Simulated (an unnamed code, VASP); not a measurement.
**SiC (Moissanite) in two plane-wave programs**

Wanted: the spread between two codes on one cell, functional and k mesh. The cell is taken from a series of runs on this material, whose earlier steps may have relaxed, scaled, displaced or heated it; both programs get it as it stands.

Program: the unnamed code. Level of theory: plane waves, with VASP 6.6.1 beside it; PBEsol. Results are calculated unless marked as measured.

**1. Set-up**

Symmetry: P6_3mc, No. 186, hexagonal system. Conventional cell: a = 3.076 Å, b = 3.076 Å, c = 5.048 Å, α = 90.00°, β = 90.00°, γ = 120.00°. Nearest to Si lie 4 C at 1.88 to 1.90 Å. Nearest to C lie 4 Si at 1.88 to 1.90 Å. Farther neighbours are not listed.

**2. The unnamed code: zone-centre phonons, PBEsol**

The unnamed code runs on its default PAW (the set named soft_2) files.

Second derivatives magnify differences that forces hide, and they need a tight electronic threshold.

The input, input.yaml:

```yaml
crystal:
  lattice:
    - [3.076, 0.0, 0.0]
    - [-1.538, 2.663894142, 0.0]
    - [0.0, 0.0, 5.048]
  atoms:
    - { symbol: Si, position: [0.3333333333, 0.6666666667, 0.0045914643] }
    - { symbol: Si, position: [0.6666666667, 0.3333333333, 0.5045914643] }
    - { symbol: C, position: [0.3333333333, 0.6666666667, 0.3804085357] }
    - { symbol: C, position: [0.6666666667, 0.3333333333, 0.8804085357] }
kpoints:
  mp_grid: { grid: [9, 9, 6] }
hamiltonian:
  xc: pbesol
scf:
  occupations: { method: fixed }
output:
  eigenvalues: true
phonons:
  method: dfpt
  dielectric: true
  rigid_motions: translations
```

Launch:

```sh
$ dft run input.yaml --threads 4 --pin off --max-ram 7168MiB --backend cpu --events-out ev --progress --plain --runs-dir out
```

Numbers of over 12 decimals in the logs are rounded to 6 here.

The program printed:

```text
Engine: dft, aarch64-unknown-linux-gnu
Pseudopotentials: kind: paw
Pseudopotential: Si, paw, valence charge 4, recommended cutoff 420 eV (normal), Si.paw
Pseudopotential: C, paw, valence charge 4, recommended cutoff 420 eV (normal), C.paw
Functional definition: PBEsol
  exchange = pbesol_x
  correlation = pbesol_c
Crystal: 4 atoms, lattice volume = 41.364 Å³
Basis set: ecut = 420 eV, 785 PW (Γ), exchange–correlation on 48×48×72 points (8 copies of the dense FFT grid, shifted against one another)
Bands: 12, of which v1, the nominal top of the filled ones, is band 8 counted from 1 (7 counted from 0)
Symmetry: 12 space group operations
k-points: 140 of 486 (irreducible under 2 space group operations, time reversal used)
Non-local potential: Si, projectors of the file, l = 0: 2, l = 1: 2, l = 2: 2
Non-local potential: C, projectors of the file, l = 0: 2, l = 1: 2, l = 2: 1
PAW form: soft (Blöchl's): semilocal exchange-correlation on the pseudo side does not see the compensation charge
PAW frozen core: Si, regenerated for the run's functional, and the local potential with it (the file was generated under x = pbe(κ = 0.804, μ = 0.219515), c = pbe(β = 0.066725))
PAW frozen core: C, regenerated for the run's functional, and the local potential with it (the file was generated under x = pbe(κ = 0.804, μ = 0.219515), c = pbe(β = 0.066725))
PAW one-centre angular grid: Si, 110 points (default); XC on 64 Gauss nodes
PAW one-centre angular grid: C, 110 points (default); XC on 64 Gauss nodes
Initial density: superposition of atomic densities (neutral atoms: chi_scale 0, normalization atom), corrected by the library's trained network
Initial wavefunctions: pseudopotential atomic-orbital guess
Functional: x = pbesol(κ = 0.804, μ = 0.123457), c = pbesol(β = 0.046)
SCF iter   1: F=—  HF=-1737.414718 eV  |F-HF|=—  |Δ(HF+E_count)|=         —  Δρ=8.49e-3  dr2=3.63e-2  ethr=1.77e-3  ⟨swp⟩=4.3  Hψ=9678  notcnv=0  defer=278
preconditioner: auto → none  [insulator: Δε(μ)=2.006 eV  Ē_g=11.802 eV  n_scr=2 (ndim 8)  ℏωp=23.1 eV  f_vac=0.000  ε∞_Penn≈4.8]
SCF iter   2: F=—  HF=-1737.404645 eV  |F-HF|=—  |Δ(HF+E_count)|=   1.01e-2  Δρ=2.40e-3  dr2=1.92e-3  ethr=2.27e-4  ⟨swp⟩=2.7  Hψ=4038  notcnv=0  defer=276
SCF iter   3: F=—  HF=-1737.404120 eV  |F-HF|=—  |Δ(HF+E_count)|=   5.25e-4  Δρ=7.66e-4  dr2=1.72e-4  ethr=1.20e-5  ⟨swp⟩=2.0  Hψ=2837  notcnv=0  defer=277
SCF iter   4: F=—  HF=-1737.404115 eV  |F-HF|=—  |Δ(HF+E_count)|=   5.61e-6  Δρ=1.12e-4  dr2=2.46e-6  ethr=1.07e-6  ⟨swp⟩=2.0  Hψ=2796  notcnv=0  defer=5
SCF iter   5: F=—  HF=-1737.404116 eV  |F-HF|=—  |Δ(HF+E_count)|=   1.08e-6  Δρ=8.45e-6  dr2=2.67e-8  ethr=1.54e-8  ⟨swp⟩=2.0  Hψ=2780  notcnv=0
SCF iter   6: F=—  HF=-1737.404116 eV  |F-HF|=—  |Δ(HF+E_count)|=   3.20e-7  Δρ=2.48e-6  dr2=1.55e-9  ethr=1.67e-10  ⟨swp⟩=2.8  Hψ=2867  notcnv=0
SCF iter   7: F=-1737.404116 eV  HF=-1737.404116 eV  |F-HF|=9.09e-13  |Δ(HF+E_count)|=  3.18e-12  Δρ=3.58e-7  dr2=3.78e-11  ethr=1.00e-12  ⟨swp⟩=6.6  Hψ=8782  notcnv=0
SCF 1 converged in 7 iterations: F = -1737.404116 eV  dr2 = 3.78e-11
  greatest PAW one-centre occupation: 0.643 electrons in one spin orbital (limit 2), on the C atom at site 3 (counted from 0), in its partial waves of l = 0
NSCF: frozen V_eff on 4 k-points
DFPT response loops at Γ: preconditioner auto → Resta (q_TF=auto, 2.329 Å⁻¹)  ε∞=5.3 (no band partly filled); β = 1.00, the filter's whole step (`scf.mixing.beta` (0.50) is not read by the response loops at its default; to damp them type it under 1.00, their step now; it binds the ground state too); Broyden in place of MSR1
── the response to a field inside a basis, on 10×10×6 k-points: an SCF that follows is theirs, and a resumed run solves both again ──
Bands: 9, of which v1, the nominal top of the filled ones, is band 8 counted from 1 (7 counted from 0)
k-points: 90 of 600 (irreducible under 4 space group operations, time reversal used)
Initial density: handed on by an earlier stage of this run
Initial wavefunctions: pseudopotential atomic-orbital guess (no wavefunctions were taken with the density)
Eigensolver: Dense (90 Hₖ)
SCF iter   1: F=—  HF=-1737.405006 eV  |F-HF|=—  |Δ(HF+E_count)|=         —  Δρ=2.72e-4  dr2=4.95e-6  ethr=1.00e-1
preconditioner: auto → none  [insulator: Δε(μ)=2.371 eV  Ē_g=10.081 eV  n_scr=2 (ndim 8)  ℏωp=23.1 eV  f_vac=0.000  ε∞_Penn≈6.2]
SCF iter   2: F=—  HF=-1737.405008 eV  |F-HF|=—  |Δ(HF+E_count)|=   2.59e-6  Δρ=1.34e-4  dr2=1.16e-6  ethr=3.09e-8
SCF iter   3: F=—  HF=-1737.405009 eV  |F-HF|=—  |Δ(HF+E_count)|=   1.05e-6  Δρ=2.36e-5  dr2=2.00e-7  ethr=7.26e-9
SCF iter   4: F=-1737.405009 eV  HF=-1737.405009 eV  |F-HF|=1.24e-10  |Δ(HF+E_count)|=   5.40e-8  Δρ=2.48e-6  dr2=9.42e-10  ethr=1.25e-9
SCF 1 converged in 4 iterations: F = -1737.405009 eV  dr2 = 9.42e-10
DFPT response loops at Γ: preconditioner auto → Resta (q_TF=auto, 2.329 Å⁻¹)  ε∞=5.0 (no band partly filled); β = 1.00, the filter's whole step (`scf.mixing.beta` (0.50) is not read by the response loops at its default; to damp them type it under 1.00, their step now; it binds the ground state too); Broyden in place of MSR1
SCF converged after 7 iterations
Free energy (F): -1737.404116 eV
Harris-Foulkes:  -1737.404116 eV  (|F-HF|=9.09e-13)
Internal energy: -1737.404116 eV  (E = F + TS)
E sigma→0 (E₀):  -1737.404116 eV
Fermi energy:    9.570800 eV
--- Per-component energies (eV) ---
  E_band       = 56.286647
  E_kinetic    = 270.696808
  E_local      = -209.295117  (includes V_loc(G=0)·N_el)
  E_nonlocal   = 103.932001
  E_hartree    = 63.974668
  E_xc         = -209.316219
  E_vxc        = -218.396438  (∫ρ·V_xc dr)
  E_paw        = -1188.667390  (= ΣΔE_a)
  E_vpaw       = -18.599967  (= ΣTr[D̂ρ^β])
  E_aug_tail   = 0.000028  (compensation charges beyond the density's cutoff)
  E_ewald      = -568.834217
  E_core_change = 0.105322  (= ΣΔE_core)
  E_smearing   = -0.000000  (= −TS)
  E_closure    = -0.000000  (closes the sum)
  Σ components = -1737.404116   (vs F -1737.404116, Δ=0.00e0)
--- Band table (eV; the first three rows and the last of 140) ---
  k-point 0: bands = [... 4 lower, 8.2486, 9.4588, 9.5708, 9.5708, 14.3043, 15.7062, 16.1664, 16.1664]
  k-point 1: bands = [... 4 lower, 8.3247, 8.7175, 9.4674, 9.4674, 14.4295, 16.2108, 16.2108, 16.2448]
  k-point 2: bands = [... 4 lower, 8.5403, 8.5403, 9.1975, 9.1975, 14.7995, 16.1410, 16.4120, 16.4120]
  k-point 139: bands = [... 4 lower, 5.4687, 5.4687, 7.2917, 7.2917, 14.3773, 14.3773, 16.6529, 16.6529]
--- Phonons (Γ-DFPT): 4 representative perturbations + reference, on 140 of 486 k-points (Σ response iterations 12) ---
  k mesh reduced under 2 symmetry operations, with k and −k counted as one. Each operation leaves every solved perturbation unchanged. A smaller set is not considered because the run solves the response to a homogeneous field
  ASR residual: 1.326e-4 → 0.000e0 eV/Å²; symmetrization residual: 2.484e-6 eV/Å²
  ASR residual per site (eV/Å²): 1.33e-4 1.33e-4 7.97e-5 7.97e-5
  Γ frequencies (cm⁻¹): 0.00 0.00 0.00 253.20 253.20 590.50 756.43 756.43 760.53 789.84 789.84 825.44
  ε∞ (high-frequency dielectric tensor):
        7.016745     0.000000     0.000000
        0.000000     7.016745     0.000000
        0.000000     0.000000     7.396160
  ε⁰ (static dielectric tensor: ions relaxed, cell fixed):
       10.271589     0.000000     0.000000
        0.000000    10.271589    -0.000000
        0.000000    -0.000000    11.457235
  ε⁰ − ε∞ (ionic part):
        3.254844     0.000000     0.000000
        0.000000     3.254844    -0.000000
        0.000000    -0.000000     4.061075
  softest optical mode at Γ: 253.20 cm⁻¹; the repairs (sum rule, projections) moved no ω² at Γ by more than (1.57 cm⁻¹)²
  Born effective charges Z* (e; rows j = field, columns β = displacement):
    site 0:
         2.67957    0.00000   -0.00000
         0.00000    2.67957    0.00000
        -0.00000   -0.00000    2.88204
    site 1:
         2.67957    0.00000    0.00000
         0.00000    2.67957    0.00000
         0.00000    0.00000    2.88204
    site 2:
        -2.67957   -0.00000   -0.00000
        -0.00000   -2.67957    0.00000
         0.00000    0.00000   -2.88204
    site 3:
        -2.67957   -0.00000    0.00000
        -0.00000   -2.67957   -0.00000
        -0.00000   -0.00000   -2.88204
  Z* charge neutrality: 3.090e-3 e pre-enforcement
  solved inside a basis spanned on kpoints, on 10×10×6 k-points, its susceptibility summed on 16×16×8: ε∞ is read to err by 2.7e-2, Z* by 1.5e-2 e (field_mesh: kpoints solves on kpoints); Z* is corrected for what the basis lacks
  optical modes at Γ without the LO–TO term, one row a degenerate level:
      ω (cm⁻¹)  modes    IR ((D/Å)²/amu)
        253.20      2             0.0000
        590.50      1             0.0000
        756.43      2             0.0000
[...]
optical modes at Γ + LO–TO along q̂ = [1.0000, 0.0000, 0.0000]:
      ω (cm⁻¹)  modes    IR ((D/Å)²/amu)
[...]
optical modes at Γ + LO–TO along q̂ = [0.0000, 1.0000, 0.0000]:
      ω (cm⁻¹)  modes    IR ((D/Å)²/amu)
[...]
825.44      1             0.0000
        955.63      1            39.3794
  optical modes at Γ + LO–TO along q̂ = [0.0000, 0.0000, 1.0000]:
      ω (cm⁻¹)  modes    IR ((D/Å)²/amu)
        253.20      2             0.0000
        590.50      1             0.0000
        756.43      2             0.0000
        789.84      2            78.7587
        825.44      1             0.0000
        946.57      1            45.5554
```

It took 48 s on 4 threads of Arm Neoverse N1, shared host; peak memory 0.6 GiB.

[end of part 1 of 3]

[Lines on the potential files, build, host, timing and source positions are cut from VASP's logs without a mark.]

[Logs are printed without paths, hosts, clocks, repeated set-up lines and the standing remarks that a program may print on its own settings, such as how far it seeks lower states.]

[Hosts, paths, dates, database ids (printed as entryN), source tags and the programs' standing remarks are cut or masked in the printed files.]

[VASP runs that did not converge can be left out without a line of their own.]
